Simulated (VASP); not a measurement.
Wanted: the native input for a VASP 6.6.1 run.

```yaml
Task: single point
Functional: PBE
Potentials_or_basis: VASP PAW PBE potentials, release 64 (Y_sv, S)
Cutoff: 520 eV
k_mesh: 8 × 8 × 8
Occupations: fermi-dirac, width 0.01 eV
Spin: no spin polarisation
Dipole_correction: no
Further_INCAR_settings: ALGO = Normal; EDIFF = 1e-06; NBANDS = 16
```

The structure of YS lies in POSCAR:

```
YS
1.0
    0.0000000000      2.7663258217      2.7663258217
    2.7663258217      0.0000000000      2.7663258217
    2.7663258217      2.7663258217      0.0000000000
Y S
1 1
Direct
    0.5000000000      0.5000000000      0.5000000000
    0.0000000000      0.0000000000      0.0000000000
```

The cell isn't the ideal one: volume scaled by 1.025.

The input as run:

INCAR

```
PREC = Accurate
ENCUT = 520
EDIFF = 1E-6
ISMEAR = -1
SIGMA = 0.01
LREAL = False
LASPH = True
NELM = 100
ALGO = Normal
ISIF = 2
LWAVE = False
LCHARG = False
GGA = PE
NBANDS = 16
```

KPOINTS

```
regular mesh
0
Gamma
  8 8 8
```

Potentials or basis: VASP PAW PBE potentials, release 64 (Y_sv, S).

The run is started by

```sh
$ cat potpaw_PBE.64/Y_sv/POTCAR potpaw_PBE.64/S/POTCAR > POTCAR
$ mpirun -np 1 vasp_std > vasp.out
```

Results of the run:

```json
{
 "Pressure": "-0.2 GPa",
 "Band gap on the k mesh": "none (metal or under the smearing width)"
}
```

Wall time 12 s on 1 thread of Intel(R) Xeon(R) 6975P-C (Granite Rapids), on a shared host, peak memory 0.19 GiB.
